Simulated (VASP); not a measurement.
The cell holds one Au (fcc) (110) slab, with vacuum along c, ions free to move until forces fall under 0.03 eV/Å, no reconstruction beyond this cell, dipole correction on.

Input:

```yaml
crystal:
  lattice:
    - [2.93824, 0.00000, 0.00000]
    - [0.00000, 4.15530, 0.00000]
    - [0.00000, 0.00000, 27.02980]
  atoms:
    - { symbol: Au, position: [0.00000, 0.00000, 0.31309] }
    - { symbol: Au, position: [0.50000, 0.50000, 0.36017] }
    - { symbol: Au, position: [0.00000, 0.00000, 0.41934] }
    - { symbol: Au, position: [0.50000, 0.50000, 0.47185] }
    - { symbol: Au, position: [0.00000, 0.00000, 0.52815] }
    - { symbol: Au, position: [0.50000, 0.50000, 0.58066] }
    - { symbol: Au, position: [0.00000, 0.00000, 0.63983] }
    - { symbol: Au, position: [0.50000, 0.50000, 0.68691] }
```

Method: PBE GGA, VASP's PBE PAW potentials (set 64) (plane waves; VASP 6.6.1). Numerical set-up: 400 eV cut-off, 9×7×1 Γ-centred mesh, first-order Methfessel-Paxton smearing of 0.10 eV, potentials Au.

Slab and bulk use different k-meshes, so the surface energy is good to a few per cent at best. Unless said otherwise, spin-orbit coupling is left out, though it shifts the bands of the heavy elements here.

Predict its surface energy, work function, band gap (on the k-mesh).

The surface energy is 0.86 J/m², the work function is 5.04 eV and the band gap (on the k-mesh) comes out as none (metal, semimetal or under 0.01 eV).

Measured: work function 5.16 eV (computed value off by -0.12 eV), as given by Abhirup Patra et al., Proceedings of the National Academy of Sciences (2017), arXiv:1702.08515.

The cell is a thin slab with vacuum, built from Au (fcc): (110) face.
